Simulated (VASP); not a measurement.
# TlBi2 (P6/mmm) in VASP: a series of runs, part 2 of 3

VASP 6.6.1. Earlier steps stand in the parts before.

### 3 Single point, PBEsol (32.39 Å³/atom)

This run uses another cell than the first one, of 32.39 Å³/atom.

Contents of INCAR:

```
  PREC = Accurate
  ENCUT = 520
  EDIFF = 1E-6
  ISMEAR = 0
  SIGMA = 0.1
  LREAL = F
  LASPH = T
  NELM = 60
  ALGO = Fast
  ISIF = 2
  LWAVE = F
  LCHARG = F
  GGA = PS
  NBANDS = 28
```

Contents of KPOINTS:

```
regular mesh
0
Gamma
  12 12 12
```

Contents of POSCAR:

```
TlBi2
1.0
    5.7367168563      0.0000000000      0.0000000000
   -2.8683584282      4.9681425319      0.0000000000
    0.0000000000      0.0000000000      3.4093785693
Tl Bi
1 2
Direct
    0.0000000000      0.0000000000      0.0000000000
    0.6666666667      0.3333333333      0.5000000000
    0.3333333333      0.6666666667      0.5000000000
```

Potentials or basis: VASP PAW PBE potentials, release 64 (Tl_d, Bi_d).

Command:

```sh
$ cat potpaw_PBE.64/Tl_d/POTCAR potpaw_PBE.64/Bi_d/POTCAR > POTCAR
$ mpirun -np 1 vasp_std > vasp.out
```

OUTCAR:

```text
PREC = Accurate
   ENCUT = 520
   EDIFF = 1E-6
   ISMEAR = 0
   LREAL = F
   LASPH = T
   NELM = 60
   ISIF = 2
   GGA = PS

 ion  position               nearest neighbor table
   1  0.000  0.000  0.000-   2 3.73   3 3.73   2 3.73   3 3.73   2 3.73   2 3.73   3 3.73   3 3.73
                             2 3.73   2 3.73   3 3.73   3 3.73
   2  0.667  0.333  0.500-   3 3.31   3 3.31   3 3.31   1 3.73   1 3.73   1 3.73   1 3.73   1 3.73
                             1 3.73
   3  0.333  0.667  0.500-   2 3.31   2 3.31   2 3.31   1 3.73   1 3.73   1 3.73   1 3.73   1 3.73
                             1 3.73

  LATTYP: Found a hexagonal cell.
 ALAT       =     5.7367168563
 C/A-ratio  =     0.5943083221

  Lattice vectors:

 A1 = (   5.7367168563,   0.0000000000,   0.0000000000)
 A2 = (  -2.8683584282,   4.9681425319,   0.0000000000)
 A3 = (   0.0000000000,   0.0000000000,   3.4093785693)

Analysis of symmetry for initial positions (statically):
=====================================================================
 Subroutine PRICEL returns:
 Original cell was already a primitive cell.

 Routine SETGRP: Setting up the symmetry group for a
 hexagonal supercell.

 Subroutine GETGRP returns: Found 24 space group operations
 (whereof 24 operations were pure point group operations)
 out of a pool of 24 trial point group operations.

The static configuration has the point symmetry D_6h.

Analysis of symmetry for dynamics (positions and initial velocities):
=====================================================================
 Subroutine PRICEL returns:
 Original cell was already a primitive cell.

 Routine SETGRP: Setting up the symmetry group for a
 hexagonal supercell.

 Subroutine GETGRP returns: Found 24 space group operations
 (whereof 24 operations were pure point group operations)
 out of a pool of 24 trial point group operations.

The dynamic configuration has the point symmetry D_6h.

 Subroutine INISYM returns: Found 24 space group operations
 (whereof 24 operations are pure point group operations),
 and found     1 'primitive' translations

----------------------------------------------------------------------------------------

                                     Primitive cell

  volume of cell :      97.1701

  direct lattice vectors                    reciprocal lattice vectors
     5.736716856  0.000000000  0.000000000     0.174315732  0.100641235  0.000000000
    -2.868358428  4.968142532  0.000000000     0.000000000  0.201282470  0.000000000
     0.000000000  0.000000000  3.409378569     0.000000000  0.000000000  0.293308584

  length of vectors
     5.736716856  5.736716856  3.409378569     0.201282470  0.201282470  0.293308584

  position of ions in fractional coordinates (direct lattice)
     0.000000000  0.000000000  0.000000000
     0.666666667  0.333333333  0.500000000
     0.333333333  0.666666667  0.500000000

  ion indices of the primitive-cell ions
   primitive index   ion index
                 1           1
                 2           2
                 3           3

----------------------------------------------------------------------------------------

 KPOINTS: regular mesh

Automatic generation of k-mesh.
 Grid dimensions read from file:
 generate k-points for:   12   12   12

 Generating k-lattice:

  Cartesian coordinates                     Fractional coordinates (reciprocal lattice)
     0.014526311  0.008386770  0.000000000     0.083333333 -0.000000000  0.000000000
     0.000000000  0.016773539  0.000000000     0.000000000  0.083333333  0.000000000
     0.000000000  0.000000000  0.024442382     0.000000000  0.000000000  0.083333333

  Length of vectors
     0.016773539  0.016773539  0.024442382

  Shift w.r.t. Gamma in fractional coordinates (k-lattice)
     0.000000000  0.000000000  0.000000000

 Subroutine IBZKPT returns following result:
 ===========================================

 Found    133 irreducible k-points:

 Following reciprocal coordinates:
            Coordinates               Weight
  0.000000  0.000000  0.000000      1.000000
  0.083333  0.000000  0.000000      6.000000
  0.166667  0.000000  0.000000      6.000000
  0.250000  0.000000  0.000000      6.000000
  0.333333  0.000000  0.000000      6.000000
  0.416667  0.000000  0.000000      6.000000
[... 16 lines left out ...]
  0.250000  0.000000  0.083333     12.000000
  0.333333  0.000000  0.083333     12.000000
 [... further k-points ...]
   k-points           NKPTS =    133   k-points in BZ     NKDIM =    133   number of bands    NBANDS=     28
   number of dos      NEDOS =    301   number of ions     NIONS =      3
   total plane-waves  NPLWV =  64512
   dimension x,y,z NGX =    48 NGY =   48 NGZ =   28
   dimension x,y,z NGXF=    96 NGYF=   96 NGZF=   56
   ions per type =               1   2
   NGX,Y,Z   is equivalent  to a cutoff of  13.91, 13.91, 13.65 a.u.
   NGXF,Y,Z  is equivalent  to a cutoff of  27.82, 27.82, 27.31 a.u.
 SYSTEM =  unknown system
   PREC   = accura    normal or accurate (medium, high low for compatibility)
   ISTART =      0    job   : 0-new  1-cont  2-samecut
   ICHARG =      2    charge: 1-file 2-atom 10-const
   ISPIN  =      1    spin polarized calculation?
   LNONCOLLINEAR =      F non collinear calculations
   LSORBIT =      F    spin-orbit coupling
   LASPH  =      T    aspherical Exc in radial PAW
   ENCUT  =  520.0 eV  38.22 Ry    6.18 a.u.  10.67 10.67  6.34*2*pi/ulx,y,z
   NELM   =     60;   NELMIN=  2; NELMDL= -5     # of ELM steps
   EDIFF  = 0.1E-05   stopping-criterion for ELM
   LREAL  =      F    real-space projection
   EDIFFG = 0.1E-04   stopping-criterion for IOM
   NSW    =      0    number of steps for IOM
   IBRION =     -1    ionic relax: 0-MD 1-quasi-New 2-CG
   NFREE  =      0    steps in history (QN), initial steepest desc. (CG)
   ISIF   =      2    stress and relaxation
   ISYM   =      2    0-nonsym 1-usesym 2-fastsym
   POTIM  = 0.5000    time-step for ionic-motion
   TEBEG  =    0.0;   TEEND  =   0.0 temperature during run
   PSTRESS=    0.0 pullay stress
   NELECT =      43.0000    total number of electrons
   NUPDOWN=      -1.0000    fix difference up-down
   EMIN   =  10.00;   EMAX   =-10.00  energy-range for DOS
   EFERMI =   0.00;   METHOD = LEGACY
   ISMEAR =     0;   SIGMA  =   0.10  broadening in eV -4-tet -1-fermi 0-gaus
   EFERMI_NEDOS =   21; number of points for ismear=-14 and -15
   IALGO  =     68    algorithm
   IMIX   =      4    mixing-type and parameters
     AMIX     =   0.40;   BMIX     =  1.00
     AMIX_MAG =   1.60;   BMIX_MAG =  1.00
  volume/ion in A,a.u.               =      32.39       218.58
  Fermi-wavevector in a.u.,A,eV,Ry     =   1.247537  2.357503 21.175406  1.556348
  Thomas-Fermi vector in A             =   2.381665
   LORBIT       =      0    0 simple, 1 ext, 2 COOP (PROOUT), +10 PAW based schemes
   GGA     = PS    functional components
   LHFCALC =     F    Hartree Fock is set to
   AEXX    =    0.0000 exact exchange contribution
   IVDW    =     0    specifies the selected vdW correction
   LEPSILON=     F    determine dielectric tensor
   LRPA    =     F    only Hartree local field effects (RPA)
 non-spin polarized calculation
 RMM-DIIS sequential band-by-band and
 Gauss-broadening in eV      SIGMA  =   0.10
  energy-cutoff  :      520.00
  volume of cell :       97.17
 maximum number of plane-waves:      2661
 NGX is ok and might be reduce to    48
   NGX = 21   NGY = 21   NGZ = 13

 number of electron      42.9999997 magnetization

 Free energy of the ion-electron system (eV)
  ---------------------------------------------------
  ext. energy  EPLUGINS =         0.00000000
  ---------------------------------------------------
  free energy    TOTEN  =       -11.27271017 eV

  energy without entropy =      -11.26150561  energy(sigma->0) =      -11.26710789

 E-fermi :   6.6064     XC(G=0): -10.0669

 val. band max:        6.6062939098   @ k =   0.4167   0.0833   0.1667
 cond. band min:       6.6184848681   @ k =   0.2500   0.1667   0.2500
 fundamental gap:      0.0121909583
 Fermi energy:         6.6063541933

 k-point     1 :       0.0000    0.0000    0.0000
  band No.  band energies     occupation
      1     -16.3196      2.00000
      2     -16.2432      2.00000
      3     -16.2432      2.00000
      4     -16.2247      2.00000
      5     -16.1725      2.00000
      6     -16.1725      2.00000
[... 20 lines left out ...]
     27      13.0733      0.00000
[... 691 lines left out ...]
      6     -16.1684      2.00000
[... 20 lines left out ...]
     27      13.0436      0.00000
     28      14.6068      0.00000

 [... further k-points ...]

------------------------ aborting loop because EDIFF is reached ----------------------------------------

  FORCE on cell =-STRESS in cart. coord.  units (eV):
  Direction    XX          YY          ZZ          XY          YZ          ZX
  --------------------------------------------------------------------------------------
  -------------------------------------------------------------------------------------
  Total       -1.5422483     -1.5422483     -1.4670026      0.0000000     -0.0000000     -0.0000000
  in kB      -25.4291699    -25.4291699    -24.1884912      0.0000000     -0.0000000     -0.0000000
  external PRESSURE =     -25.0156104 kB  Pullay stress =       0.0000000 kB

 VOLUME and BASIS-vectors are now :
 -----------------------------------------------------------------------------
  energy-cutoff  :      520.00
  volume of cell :       97.17
      direct lattice vectors                 reciprocal lattice vectors
     5.736716856  0.000000000  0.000000000     0.174315732  0.100641235  0.000000000
    -2.868358428  4.968142532  0.000000000     0.000000000  0.201282470  0.000000000
     0.000000000  0.000000000  3.409378569     0.000000000  0.000000000  0.293308584

 POSITION                                       TOTAL-FORCE (eV/Angst)
 -----------------------------------------------------------------------------------
      0.00000      0.00000      0.00000         0.000000      0.000000      0.000000
      2.86836      1.65605      1.70469        -0.000000      0.000000      0.000000
     -0.00000      3.31210      1.70469         0.000000      0.000000      0.000000
 -----------------------------------------------------------------------------------
    total drift:                               -0.000000      0.000000     -0.000000

  FREE ENERGIE OF THE ION-ELECTRON SYSTEM (eV)
  ---------------------------------------------------
  free  energy   TOTEN  =       -11.2727101663 eV

  energy  without entropy=      -11.2615056072  energy(sigma->0) =      -11.26710789
```

OSZICAR:

```text
N       E                     dE             d eps       ncg     rms          rms(c)
DAV:   1     0.424867614870E+03    0.42487E+03   -0.22283E+04  7448   0.173E+03
DAV:   2     0.265297594614E+02   -0.39834E+03   -0.39056E+03  7492   0.472E+02
DAV:   3    -0.989039840657E+01   -0.36420E+02   -0.35776E+02  8680   0.154E+02
DAV:   4    -0.112472587005E+02   -0.13569E+01   -0.13530E+01  8376   0.298E+01
DAV:   5    -0.113125094873E+02   -0.65251E-01   -0.65246E-01 10316   0.633E+00    0.196E+00
RMM:   6    -0.112789693872E+02    0.33540E-01   -0.68081E-02  7925   0.197E+00    0.136E+00
RMM:   7    -0.112726936572E+02    0.62757E-02   -0.37960E-02  8063   0.148E+00    0.515E-01
RMM:   8    -0.112726238845E+02    0.69773E-04   -0.59184E-03  9411   0.625E-01    0.322E-02
RMM:   9    -0.112727001399E+02   -0.76255E-04   -0.10458E-03 11115   0.223E-01    0.238E-02
RMM:  10    -0.112727053546E+02   -0.52147E-05   -0.15918E-04 10720   0.130E-01    0.758E-03
RMM:  11    -0.112727109707E+02   -0.56161E-05   -0.73352E-05 11397   0.556E-02    0.572E-03
RMM:  12    -0.112727101663E+02    0.80446E-06   -0.85251E-06  7529   0.217E-02
   1 F= -.11272710E+02 E0= -.11267108E+02  d E =-.112046E-01
```

stdout:

```text
POSCAR found type information on POSCAR TlBi
 POSCAR found :  2 types and       3 ions
 scaLAPACK will be used
 -----------------------------------------------------------------------------
|                                                                             |
|                                                                             |
|     You enforced a specific xc type in the INCAR file but a different       |
|     I HOPE YOU KNOW WHAT YOU ARE DOING!                                     |
|                                                                             |
 -----------------------------------------------------------------------------

 LDA part: xc-table for (Slater+PW92), standard interpolation
 POSCAR, INCAR and KPOINTS ok, starting setup
 FFT: planning ... GRIDC
 FFT: planning ... GRID_SOFT
 FFT: planning ... GRID
 WAVECAR not read
 entering main loop
```

It took 2.7 min on 1 thread of AMD EPYC 9R45 (Zen 5), shared host; peak memory 0.44 GiB.

Results:

```
Free energy            : -11.2727 eV
Pressure               : -2.5 GPa
Band gap on the k mesh : zero (an odd number of electrons rules out a gap without spin polarisation)
```

Caveat: the PAW data sets were made with another functional, which shifts forces and pressure a little; spin-orbit coupling is left out, which moves the levels of the heavy elements.

[end of part 2 of 3]
